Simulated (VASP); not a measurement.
# Si (I4_1/amd) in VASP: notebook

The runs below take Si through single point, with PBE.

Program: VASP 6.6.1. These are calculated values, not measurements. Logs are shortened: lines on timing, memory, paths and dates and some standing lists are left out, and cuts for length are marked.

**1. The cell of the first run**

Symmetry: I4_1/amd, No. 141, tetragonal system. Conventional cell: a = 4.237 Å, b = 4.237 Å, c = 4.995 Å, α = 90.00°, β = 90.00°, γ = 90.00°. Si (site symmetry -4m2) has 4 Si at 2.46 Å within 3.2 Å.

**2. Single point, PBE (22.42 Å³/atom)**

INCAR

```
PREC = Accurate ; ENCUT = 520
EDIFF = 1E-7 ; ISMEAR = 0
SIGMA = 0.05 ; LREAL = False
LASPH = True ; NELM = 60
ALGO = Normal ; ISIF = 2
LWAVE = False ; LCHARG = True
GGA = PE ; LELF = True
LVHAR = True ; NBANDS = 11
```

KPOINTS

```
Automatic mesh
0
Gamma
  10 10 10
```

POSCAR

```
Si
1.0
    0.0000000000      2.9959870280      2.4974547865
    2.9959870280      0.0000000000      2.4974547865
    2.9959870280      2.9959870280      0.0000000000
Si
2
Direct
    0.5000000000      0.5000000000      0.5000000000
    0.7500000000      0.7500000000      0.7500000000
```

Potentials or basis: VASP PAW PBE potentials, release 64 (Si).

The run is started by

```console
$ cat potpaw_PBE.64/Si/POTCAR > POTCAR
$ mpirun -np 1 vasp_std > vasp.out
```

OUTCAR:

```text
PREC = Accurate
   ENCUT = 520
   EDIFF = 1E-7
   ISMEAR = 0
   LREAL = False
   LASPH = True
   NELM = 60
   ISIF = 2
   GGA = PE

 ion  position               nearest neighbor table
   1  0.500  0.500  0.500-   2 2.46   2 2.46   2 2.46   2 2.46
   2  0.750  0.750  0.750-   1 2.46   1 2.46   1 2.46   1 2.46

  LATTYP: Found a body centered tetragonal cell.
 ALAT       =     4.2369654877
 C/A-ratio  =     1.1788884256

  Lattice vectors:

 A1 = (   0.0000000000,  -2.9959870280,  -2.4974547865)
 A2 = (   0.0000000000,   2.9959870280,  -2.4974547865)
 A3 = (   2.9959870280,   0.0000000000,   2.4974547865)

Analysis of symmetry for initial positions (statically):
=====================================================================
 Subroutine PRICEL returns:
 Original cell was already a primitive cell.

 Routine SETGRP: Setting up the symmetry group for a
 body centered tetragonal supercell.

 Subroutine GETGRP returns: Found 16 space group operations
 (whereof  8 operations were pure point group operations)
 out of a pool of 16 trial point group operations.

The static configuration has the point symmetry D_2d.
 The point group associated with its full space group is D_4h.

Analysis of symmetry for dynamics (positions and initial velocities):
=====================================================================
 Subroutine PRICEL returns:
 Original cell was already a primitive cell.

 Routine SETGRP: Setting up the symmetry group for a
 body centered tetragonal supercell.

 Subroutine GETGRP returns: Found 16 space group operations
 (whereof  8 operations were pure point group operations)
 out of a pool of 16 trial point group operations.

The dynamic configuration has the point symmetry D_2d.
 The point group associated with its full space group is D_4h.

 Subroutine INISYM returns: Found 16 space group operations
 (whereof  8 operations are pure point group operations),
 and found     1 'primitive' translations

----------------------------------------------------------------------------------------

                                     Primitive cell

  volume of cell :      44.8340

  direct lattice vectors                    reciprocal lattice vectors
     0.000000000  2.995987028  2.497454787    -0.166889908  0.166889908  0.200203825
     2.995987028  0.000000000  2.497454787     0.166889908 -0.166889908  0.200203825
     2.995987028  2.995987028  0.000000000     0.166889908  0.166889908 -0.200203825

  length of vectors
     3.900412630  3.900412630  4.236965488     0.309493222  0.309493222  0.309493222

  position of ions in fractional coordinates (direct lattice)
[... 84 lines left out ...]
   NFREE  =      0    steps in history (QN), initial steepest desc. (CG)
   ISIF   =      2    stress and relaxation
   ISYM   =      2    0-nonsym 1-usesym 2-fastsym
   POTIM  = 0.5000    time-step for ionic-motion
   TEBEG  =    0.0;   TEEND  =   0.0 temperature during run
   PSTRESS=    0.0 pullay stress
   NELECT =       8.0000    total number of electrons
   NUPDOWN=      -1.0000    fix difference up-down
   EMIN   =  10.00;   EMAX   =-10.00  energy-range for DOS
   EFERMI =   0.00;   METHOD = LEGACY
   ISMEAR =     0;   SIGMA  =   0.05  broadening in eV -4-tet -1-fermi 0-gaus
   EFERMI_NEDOS =   21; number of points for ismear=-14 and -15
   IALGO  =     38    algorithm
   IMIX   =      4    mixing-type and parameters
     AMIX     =   0.40;   BMIX     =  1.00
     AMIX_MAG =   1.60;   BMIX_MAG =  1.00
  volume/ion in A,a.u.               =      22.42       151.28
  Fermi-wavevector in a.u.,A,eV,Ry     =   0.921656  1.741678 11.557474  0.849450
  Thomas-Fermi vector in A             =   2.047097
   LORBIT       =      0    0 simple, 1 ext, 2 COOP (PROOUT), +10 PAW based schemes
   GGA     = PE    functional components
   LHFCALC =     F    Hartree Fock is set to
   AEXX    =    0.0000 exact exchange contribution
   IVDW    =     0    specifies the selected vdW correction
   LEPSILON=     F    determine dielectric tensor
   LRPA    =     F    only Hartree local field effects (RPA)
 non-spin polarized calculation
 Gauss-broadening in eV      SIGMA  =   0.05
  energy-cutoff  :      520.00
  volume of cell :       44.83
 maximum number of plane-waves:      1225
 NGX is ok and might be reduce to    30
   NGX = 15   NGY = 15   NGZ = 15

 number of electron       8.0000000 magnetization

 Free energy of the ion-electron system (eV)
  ---------------------------------------------------
  ext. energy  EPLUGINS =         0.00000000
  ---------------------------------------------------
  free energy    TOTEN  =       -10.52758540 eV

  energy without entropy =      -10.52699869  energy(sigma->0) =      -10.52729205

 E-fermi :   4.9017     XC(G=0):  -9.0195

 val. band max:        4.9003351763   @ k =   0.1000   0.0000   0.1000
 cond. band min:       4.9405429045   @ k =   0.4000   0.3000   0.0000
 fundamental gap:      0.0402077282
 Fermi energy:         4.9016631189

 k-point     1 :       0.0000    0.0000    0.0000
  band No.  band energies     occupation
      1      -6.4396      2.00000
      2       4.4539      2.00000
      3       4.4539      2.00000
      4       5.4583      0.00000
      5       6.5899      0.00000
      6       6.9435      0.00000
      7       7.6726      0.00000
      8       7.6726      0.00000
      9      11.0347      0.00000
     10      12.3098      0.00000
     11      13.2628      0.00000
[... 309 lines left out ...]
 k-point    24 :       0.4000    0.3000    0.0000
  band No.  band energies     occupation
      1      -4.1205      2.00000
      2      -0.1593      2.00000
      3       1.9112      2.00000
      4       1.9284      2.00000
      5       4.9405      0.27147
      6       6.8388      0.00000
      7      11.1210      0.00000
      8      11.2067      0.00000
      9      14.4199      0.00000
     10      14.6580      0.00000
     11      17.0461      0.00000

 [... further k-points ...]
[... 5 lines left out ...]
  --------------------------------------------------------------------------------------
  -------------------------------------------------------------------------------------
  Total       -3.1660990     -3.1660990      0.1078469      0.0000000      0.0000000      0.0000000
  in kB     -113.1429734   -113.1429734      3.8539912      0.0000000      0.0000000      0.0000000
  external PRESSURE =     -74.1439852 kB  Pullay stress =       0.0000000 kB

 VOLUME and BASIS-vectors are now :
 -----------------------------------------------------------------------------
  energy-cutoff  :      520.00
  volume of cell :       44.83
      direct lattice vectors                 reciprocal lattice vectors
     0.000000000  2.995987028  2.497454787    -0.166889908  0.166889908  0.200203825
     2.995987028  0.000000000  2.497454787     0.166889908 -0.166889908  0.200203825
     2.995987028  2.995987028  0.000000000     0.166889908  0.166889908 -0.200203825

 POSITION                                       TOTAL-FORCE (eV/Angst)
 -----------------------------------------------------------------------------------
      2.99599      2.99599      2.49745         0.000000     -0.000000     -0.000000
      4.49398      4.49398      3.74618        -0.000000      0.000000      0.000000
 -----------------------------------------------------------------------------------
    total drift:                                0.000000     -0.000000     -0.000000

  FREE ENERGIE OF THE ION-ELECTRON SYSTEM (eV)
  ---------------------------------------------------
  free  energy   TOTEN  =       -10.5275854015 eV

  energy  without entropy=      -10.5269986893  energy(sigma->0) =      -10.52729205
```

Wall time 22 s (1 thread of AMD EPYC 9R45 (Zen 5), shared host); peak memory 0.15 GiB.

What came out:

```yaml
Free_energy: -10.5276 eV
Pressure: -7.4 GPa
Band_gap_on_the_k_mesh: zero (bands 4 and 5 overlap by 0.92 eV)
```

Stress tensor (GPa, compression positive):
```
-11.31   0.00   0.00
  0.00 -11.31   0.00
  0.00   0.00   0.39
```

Caveat: the cell stands under tension.

**3. Single point, PBE (22.42 Å³/atom)**

INCAR

```
SYSTEM = Si
ALGO = Normal
EDIFF = 1E-6
ENCUT = 520
GGA = PE
ISIF = 2
ISMEAR = 0
LASPH = .True.
LCHARG = .False.
LREAL = .False.
LWAVE = .False.
NBANDS = 11
NELM = 100
PREC = Accurate
SIGMA = 0.05
```

KPOINTS

```
k-points
0
Gamma
  10 10 10
  0 0 0
```

POSCAR

```
Si
1.0
    0.0000000000      2.6536705918      3.1833432419
    2.6536705918      0.0000000000      3.1833432419
    2.6536705918      2.6536705918      0.0000000000
Si
2
Direct
    0.5000000000      0.5000000000      0.5000000000
    0.7500000000      0.7500000000      0.7500000000
```

Potentials or basis: VASP PAW PBE potentials, release 64 (Si).

The run is started by

```console
$ cat potpaw_PBE.64/Si/POTCAR > POTCAR
$ mpirun -np 1 vasp_std > vasp.out
```

It took 22 s on 1 thread of AMD EPYC 9R45 (Zen 5), shared host; peak memory 0.15 GiB.

Results (log left out):

| Item | Value |
| --- | --- |
| Free energy | -10.4264 eV |
| Pressure | -7.0 GPa |
| Band gap on the k mesh | zero (bands 4 and 5 overlap by 0.22 eV) |

Stress tensor (GPa, compression positive):
```
 -0.18   0.00   0.00
  0.00  -0.18   0.00
  0.00   0.00 -20.53
```

Levels at points of the mesh, in eV from the Fermi level:
```
           k point  band 1  band 2  band 3  band 4  band 5  band 6  band 7  band 8  band 9
(0.00, 0.00, 0.00)  -11.63   -1.38    0.10    0.10    1.15    2.01    2.01    2.66    5.86
(0.50, 0.00, 0.00)   -9.53   -6.89   -2.32   -0.61   -0.03    3.26    3.57    7.33    8.88
(0.50, 0.50, 0.00)   -8.48   -8.48   -2.06   -2.06    1.44    1.44    8.56    8.56    9.65
(0.50, 0.00, 0.50)   -7.55   -7.55   -3.29   -3.29    0.09    0.09    7.17    7.17    9.11
```

Caveat: the cell stands under tension; semilocal functionals underestimate gaps, so a narrow gap can read as zero.

(Continued in part 2 of 2.)
